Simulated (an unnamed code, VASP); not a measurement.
# TeF6 (Pnma): VASP beside the unnamed code, part 2 of 3

Aim: how closely do two programs agree when they are given the same cell, functional and k mesh? Of the first pair: The structure shown is the start of the unnamed-code relaxation below; VASP solves that cell, so the two are compared at the walk's first step.

VASP 6.6.1 and the unnamed code.

So far: Starting point; the unnamed code: relaxation, r2SCAN.

## 3. VASP: single point, r2SCAN, start cell, pair 1

Level of this step: r2SCAN; plane waves and PAW (Te, F) (VASP).

The same cell, functional, mesh and smearing now go to VASP, with its own data sets.

Lines of VASP's logs that name or quote its potential files are left out.

File INCAR:

```
SYSTEM = TeF6
PREC = Accurate
ENCUT = 580
EDIFF = 1E-06
NELM = 120
ISMEAR = -1
SIGMA = 0.01
LREAL = .FALSE.
ALGO = Normal
METAGGA = R2SCAN
LASPH = .TRUE.
NBANDS = 116
LORBIT = 11
LWAVE = .FALSE.
LCHARG = .FALSE.
ISIF = 2
GGA_COMPAT = .FALSE.
EFERMI = MIDGAP
LMIXTAU = .TRUE.
KPAR = 4
```

File POSCAR:

```
TeF6
1.0
    9.4666280000      0.0000000000      0.0000000000
    0.0000000000      8.5763370000      0.0000000000
    0.0000000000      0.0000000000      4.9782130000
Te F
4 24
Direct
    0.6273992968      0.7500000000      0.5929942632
    0.8726005976      0.2500000000      0.0929942632
    0.3726005976      0.2500000000      0.4070056363
    0.1273992968      0.7500000000      0.9070056363
    0.2626239512      0.4010347600      0.5632270556
    0.2373759432      0.5989652401      0.0632270556
    0.7373759432      0.9010347600      0.4367728439
    0.7626239512      0.0989652400      0.9367728440
    0.0106439695      0.7500000000      0.2015056909
    0.4893559249      0.2500000000      0.7015056909
    0.9893559249      0.2500000000      0.7984942086
    0.5106439695      0.7500000000      0.2984942086
    0.2433693919      0.7500000000      0.6109407632
    0.2566305025      0.2500000000      0.1109407632
    0.7566305025      0.2500000000      0.3890591362
    0.7433693919      0.7500000000      0.8890591362
    0.0180912887      0.9015224682      0.7499164860
    0.4819086057      0.0984775318      0.2499164860
    0.9819086057      0.4015224682      0.2500834134
    0.5180912887      0.5984775318      0.7500834134
    0.9819086057      0.0984775318      0.2500834134
    0.5180912887      0.9015224682      0.7500834134
    0.0180912887      0.5984775318      0.7499164860
    0.4819086057      0.4015224682      0.2499164860
    0.2373759432      0.9010347600      0.0632270556
    0.2626239512      0.0989652400      0.5632270556
    0.7626239512      0.4010347600      0.9367728440
    0.7373759432      0.5989652401      0.4367728439
```

File KPOINTS:

```
Automatic mesh
0
Gamma
3 3 6
0 0 0
```

The projector-augmented-wave data sets are Te and F (PBE family, release 64).

Run with:

```sh
$ mpirun -np 4 vasp_std
```

Numbers of over 12 decimals in the logs are rounded to 6 here.

The program printed:

```text
[banner, memory and clock lines left out]
running    4 mpi-ranks, on    1 nodes
 distrk:  each k-point on    1 cores,    4 groups
 distr:  one band on    1 cores,    1 groups

 POSCAR found type information on POSCAR TeF
 POSCAR found :  2 types and      28 ions
|                                                                             |
|               ----> ADVICE to this user running VASP <----                  |
|                                                                             |
|     You have a (more or less) 'large supercell' and for larger cells it     |
|     might be more efficient to use real-space projection operators.         |
|     Therefore, try LREAL= Auto in the INCAR file.                           |
|     Mind: For very accurate calculation, you might also keep the            |
|     reciprocal projection scheme (i.e. LREAL=.FALSE.).                      |
|                                                                             |

|                                                                             |
|               ----> ADVICE to this user running VASP <----                  |
|                                                                             |
|     You enforced a specific xc type in the INCAR file but a different       |
|     [... a line on the potential file left out ...]
|     I HOPE YOU KNOW WHAT YOU ARE DOING!                                     |
|                                                                             |

 LDA part: xc-table for (None), standard interpolation
 POSCAR, INCAR and KPOINTS ok, starting setup
 FFT: planning ... GRIDC
 FFT: planning ... GRID_SOFT
 FFT: planning ... GRID
 WAVECAR not read
 entering main loop
       N       E                     dE             d eps       ncg     rms          rms(c)
DAV:   1     0.142462963456E+04    0.14246E+04   -0.11669E+05  3800   0.173E+03
DAV:   2    -0.214436336287E+03   -0.16391E+04   -0.16145E+04  4456   0.402E+02
DAV:   3    -0.313641292398E+03   -0.99205E+02   -0.98377E+02  4264   0.102E+02
DAV:   4    -0.314818734007E+03   -0.11774E+01   -0.11727E+01  4232   0.122E+01
DAV:   5    -0.314834313936E+03   -0.15580E-01   -0.15561E-01  4176   0.136E+00    0.543E+01
DAV:   6    -0.264587909751E+03    0.50246E+02   -0.35351E+01  4136   0.189E+01    0.326E+01
DAV:   7    -0.238342191575E+03    0.26246E+02   -0.12194E+01  4032   0.150E+01    0.530E+00
DAV:   8    -0.256760903767E+03   -0.18419E+02   -0.94629E+00  3788   0.120E+01    0.485E+00
DAV:   9    -0.237434083970E+03    0.19327E+02   -0.51456E+00  3936   0.768E+00    0.259E+00
DAV:  10    -0.234698693676E+03    0.27354E+01   -0.12455E+00  3924   0.450E+00    0.290E+00
DAV:  11    -0.232952105754E+03    0.17466E+01   -0.77234E-02  3852   0.129E+00    0.256E+00
DAV:  12    -0.236748293715E+03   -0.37962E+01   -0.10350E+00  3896   0.396E+00    0.889E-01
DAV:  13    -0.236943919690E+03   -0.19563E+00   -0.65663E-02  4272   0.955E-01    0.655E-01
DAV:  14    -0.236886438645E+03    0.57481E-01   -0.19862E-02  3748   0.716E-01    0.517E-01
[...]
DAV:  20    -0.237038700119E+03    0.49818E-03   -0.66769E-05  3800   0.368E-02    0.115E-01
DAV:  21    -0.237039082656E+03   -0.38254E-03   -0.10222E-05  4316   0.161E-02    0.107E-01
DAV:  22    -0.237039828270E+03   -0.74561E-03   -0.78075E-05  3940   0.429E-02    0.206E-02
DAV:  23    -0.237040279900E+03   -0.45163E-03   -0.75024E-05  4024   0.426E-02    0.113E-02
DAV:  24    -0.237040366230E+03   -0.86330E-04   -0.13402E-05  4084   0.181E-02    0.120E-02
DAV:  25    -0.237040355286E+03    0.10944E-04   -0.87213E-07  2292   0.483E-03    0.890E-03
DAV:  26    -0.237040382998E+03   -0.27712E-04   -0.66023E-06  3864   0.127E-02    0.766E-03
DAV:  27    -0.237040383698E+03   -0.69954E-06   -0.22271E-07  2584   0.232E-03
   1 F= -.23704038E+03 E0= -.23704038E+03  d E =0.000000E+00
```

Parts of OUTCAR (step 3):

```text
ion  position               nearest neighbor table
   1  0.627  0.750  0.593-  28 1.83   7 1.83  12 1.84  22 1.84  20 1.84  16 1.84
   2  0.873  0.250  0.093-   8 1.83  27 1.83  11 1.84  21 1.84  19 1.84  15 1.84
   3  0.373  0.250  0.407-   5 1.83  26 1.83  10 1.84  24 1.84  18 1.84  14 1.84
   4  0.127  0.750  0.907-   6 1.83  25 1.83   9 1.84  23 1.84  17 1.84  13 1.84
   5  0.263  0.401  0.563-   3 1.83
   6  0.237  0.599  0.063-   4 1.83
   7  0.737  0.901  0.437-   1 1.83
   8  0.763  0.099  0.937-   2 1.83
   9  0.011  0.750  0.202-   4 1.84
  10  0.489  0.250  0.702-   3 1.84
  11  0.989  0.250  0.798-   2 1.84
  12  0.511  0.750  0.298-   1 1.84
  13  0.243  0.750  0.611-   4 1.84
  14  0.257  0.250  0.111-   3 1.84
  15  0.757  0.250  0.389-   2 1.84
  16  0.743  0.750  0.889-   1 1.84
  17  0.018  0.902  0.750-   4 1.84
  18  0.482  0.098  0.250-   3 1.84
  19  0.982  0.402  0.250-   2 1.84
  20  0.518  0.598  0.750-   1 1.84
  21  0.982  0.098  0.250-   2 1.84
  22  0.518  0.902  0.750-   1 1.84
  23  0.018  0.598  0.750-   4 1.84
  24  0.482  0.402  0.250-   3 1.84
  25  0.237  0.901  0.063-   4 1.83
  26  0.263  0.099  0.563-   3 1.83
  27  0.763  0.401  0.937-   2 1.83
  28  0.737  0.599  0.437-   1 1.83

  LATTYP: Found a simple orthorhombic cell.
 ALAT       =     4.9782130000
 B/A-ratio  =     1.7227742164
 C/A-ratio  =     1.9016116827

 Subroutine GETGRP returns: Found  8 space group operations
 (whereof  2 operations were pure point group operations)

The static configuration has the point symmetry S_2 .
 The point group associated with its full space group is D_2h.

 Found     16 irreducible k-points:

   k-points           NKPTS =     16   k-points in BZ     NKDIM =     16   number of bands    NBANDS=    116

   dimension x,y,z NGX =    80 NGY =   70 NGZ =   40
   dimension x,y,z NGXF=   160 NGYF=  140 NGZF=   80

   ENCUT  =  580.0 eV  42.63 Ry    6.53 a.u.  18.59 16.84  9.78*2*pi/ulx,y,z

   NELECT =     192.0000    total number of electrons

 k-points in reciprocal lattice and weights: Automatic mesh
   0.00000000  0.00000000  0.00000000       0.019
   0.33333333  0.00000000  0.00000000       0.037
   0.00000000  0.33333333  0.00000000       0.037
   0.33333333  0.33333333  0.00000000       0.074
   0.00000000  0.00000000  0.16666667       0.037
   0.33333333  0.00000000  0.16666667       0.074
   0.00000000  0.33333333  0.16666667       0.074
   0.33333333  0.33333333  0.16666667       0.148
   0.00000000  0.00000000  0.33333333       0.037
[...]
0.00000000  0.33333333  0.50000000       0.037
   0.33333333  0.33333333  0.50000000       0.074

 average (electrostatic) potential at core
       1-102.0868       2-102.0868       3-102.0868       4-102.0868       5 -83.8293
       6 -83.8293       7 -83.8293       8 -83.8293       9 -83.8368      10 -83.8368
      11 -83.8368      12 -83.8368      13 -83.8638      14 -83.8638      15 -83.8638
      16 -83.8638      17 -83.8423      18 -83.8423      19 -83.8423      20 -83.8423
      21 -83.8423      22 -83.8423      23 -83.8423      24 -83.8423      25 -83.8293
      26 -83.8293      27 -83.8293      28 -83.8293

 E-fermi :  -0.6399

 k-point     1 :       0.0000    0.0000    0.0000
  band No.  band energies     occupation
    ...
     92      -3.5365      2.00000
     93      -3.5160      2.00000
     94      -3.5112      2.00000
     95      -3.5048      2.00000
     96      -3.4154      2.00000
     97       2.1355      0.00000
     98       2.8364      0.00000
     99       2.8474      0.00000
    100       2.8495      0.00000
    101       7.6091      0.00000
    ...

 k-point     2 :       0.3333    0.0000    0.0000
  band No.  band energies     occupation
    ...
     92      -3.5317      2.00000
     93      -3.5276      2.00000
     94      -3.5161      2.00000
     95      -3.4724      2.00000
     96      -3.4284      2.00000
     97       2.2856      0.00000
     98       2.6029      0.00000
     99       2.8695      0.00000
    100       2.9143      0.00000
    101       7.7283      0.00000
    ...

 k-point     3 :       0.0000    0.3333    0.0000
  band No.  band energies     occupation
    ...
     92      -3.5499      2.00000
     93      -3.5294      2.00000
     94      -3.5263      2.00000
     95      -3.5143      2.00000
     96      -3.4821      2.00000
     97       2.3186      0.00000
     98       2.6682      0.00000
     99       2.8596      0.00000
    100       2.8607      0.00000
    101       7.6533      0.00000
    ...

  Total        0.0165568     -0.0442069     -0.1657571      0.0000000      0.0000000      0.0000000
  in kB        0.0656320     -0.1752385     -0.6570707      0.0000000      0.0000000      0.0000000
  external PRESSURE =      -0.2555591 kB  Pullay stress =       0.0000000 kB

  energy-cutoff  :      580.00
  volume of cell :      404.18
      direct lattice vectors                 reciprocal lattice vectors
     9.466628000  0.000000000  0.000000000     0.105634234  0.000000000  0.000000000
     0.000000000  8.576337000  0.000000000     0.000000000  0.116599896  0.000000000
     0.000000000  0.000000000  4.978213000     0.000000000  0.000000000  0.200875294

 POSITION                                       TOTAL-FORCE (eV/Angst)
 -----------------------------------------------------------------------------------
      5.93936      6.43225      2.95205         0.003120      0.000000     -0.012580
      8.26059      2.14408      0.46295        -0.003120      0.000000     -0.012580
      3.52727      2.14408      2.02616        -0.003120      0.000000      0.012580
      1.20604      6.43225      4.51527         0.003120      0.000000      0.012580
      2.48616      3.43941      2.80386        -0.013888      0.018281      0.003676
      2.24715      5.13693      0.31476         0.013888     -0.018281      0.003676
      6.98046      7.72758      2.17435         0.013888      0.018281     -0.003676
      7.21948      0.84876      4.66345        -0.013888     -0.018281     -0.003676
      0.10076      6.43225      1.00314        -0.006947      0.000000      0.013853
      4.63255      2.14408      3.49224         0.006947      0.000000      0.013853
      9.36586      2.14408      3.97507         0.006947      0.000000     -0.013853
      4.83408      6.43225      1.48597        -0.006947      0.000000     -0.013853
      2.30389      6.43225      3.04139         0.015586      0.000000     -0.001989
      2.42943      2.14408      0.55229        -0.015586      0.000000     -0.001989
      7.16274      2.14408      1.93682        -0.015586      0.000000      0.001989
      7.03720      6.43225      4.42593         0.015586      0.000000      0.001989
      0.17126      7.73176      3.73324        -0.021607      0.010932     -0.006278
      4.56205      0.84458      1.24414         0.021607     -0.010932     -0.006278
      9.29536      3.44359      1.24497         0.021607      0.010932      0.006278
      4.90458      5.13274      3.73407        -0.021607     -0.010932      0.006278
      9.29536      0.84458      1.24497         0.021607     -0.010932      0.006278
      4.90458      7.73176      3.73407        -0.021607      0.010932      0.006278
      0.17126      5.13274      3.73324        -0.021607     -0.010932     -0.006278
      4.56205      3.44359      1.24414         0.021607      0.010932     -0.006278
      2.24715      7.72758      0.31476         0.013888      0.018281      0.003676
      2.48616      0.84876      2.80386        -0.013888     -0.018281      0.003676
      7.21948      3.43941      4.66345        -0.013888      0.018281     -0.003676
      6.98046      5.13693      2.17435         0.013888     -0.018281     -0.003676
 -----------------------------------------------------------------------------------
    total drift:                                0.003218     -0.000003      0.009984

  FREE ENERGIE OF THE ION-ELECTRON SYSTEM (eV)
  ---------------------------------------------------
  free  energy   TOTEN  =      -237.0403836978 eV

  energy  without entropy=     -237.0403836978  energy(sigma->0) =     -237.04038370

 total charge
# of ion       s       p       d       tot
------------------------------------------
    1        1.127   1.507   0.604   3.238
    2        1.127   1.507   0.604   3.238
    3        1.127   1.507   0.604   3.238
    4        1.127   1.507   0.604   3.238
    5        1.754   4.362   0.000   6.117
    6        1.754   4.362   0.000   6.117
    7        1.754   4.362   0.000   6.117
    8        1.754   4.362   0.000   6.117
    9        1.754   4.362   0.000   6.116
   10        1.754   4.362   0.000   6.116
   11        1.754   4.362   0.000   6.116
   12        1.754   4.362   0.000   6.116
   13        1.754   4.364   0.000   6.118
   14        1.754   4.364   0.000   6.118
   15        1.754   4.364   0.000   6.118
   16        1.754   4.364   0.000   6.118
   17        1.754   4.362   0.000   6.116
   18        1.754   4.362   0.000   6.116
   19        1.754   4.362   0.000   6.116
   20        1.754   4.362   0.000   6.116
   21        1.754   4.362   0.000   6.116
   22        1.754   4.362   0.000   6.116
   23        1.754   4.362   0.000   6.116
   24        1.754   4.362   0.000   6.116
   25        1.754   4.362   0.000   6.117
   26        1.754   4.362   0.000   6.117
   27        1.754   4.362   0.000   6.117
   28        1.754   4.362   0.000   6.117
--------------------------------------------------
tot         46.610 110.729   2.416 159.755

[... 3 further parts left out ...]
```

The run ends at a pressure of -0.03 GPa, with forces up to 0.025 eV/Å.

## 4. Differences

Known differences besides the potentials themselves: VASP keeps PBE cores, the unnamed code makes them for the functional; the data sets hold 232 valence electrons in the unnamed code (on its PAW soft_1 files) and 192 in VASP; the cutoff is 500 eV in the unnamed code and 580 eV in VASP. Total energies have different zeros and are not compared.

The largest component of a force difference here is 62 meV/Å.

## 5. The unnamed code: relaxation, r2SCAN

This run makes the geometry at which the two programs are then compared. The cell compared in this pair holds 424.23 Å³, against 404.18 Å³ for the pair before.

The structure compared here is the end of the unnamed-code relaxation.

This is the run of step 2 again, met here at its other cell.

[end of part 2 of 3]

[Lines on the potential files, build, host, timing and source positions are cut from VASP's logs without a mark.]

[Logs are printed without paths, hosts, clocks, repeated set-up lines and the standing remarks that a program may print on its own settings, such as how far it seeks lower states.]

[Hosts, paths, dates, database ids (printed as entryN), source tags and the programs' standing remarks are cut or masked in the printed files.]

[VASP runs that did not converge can be left out without a line of their own.]
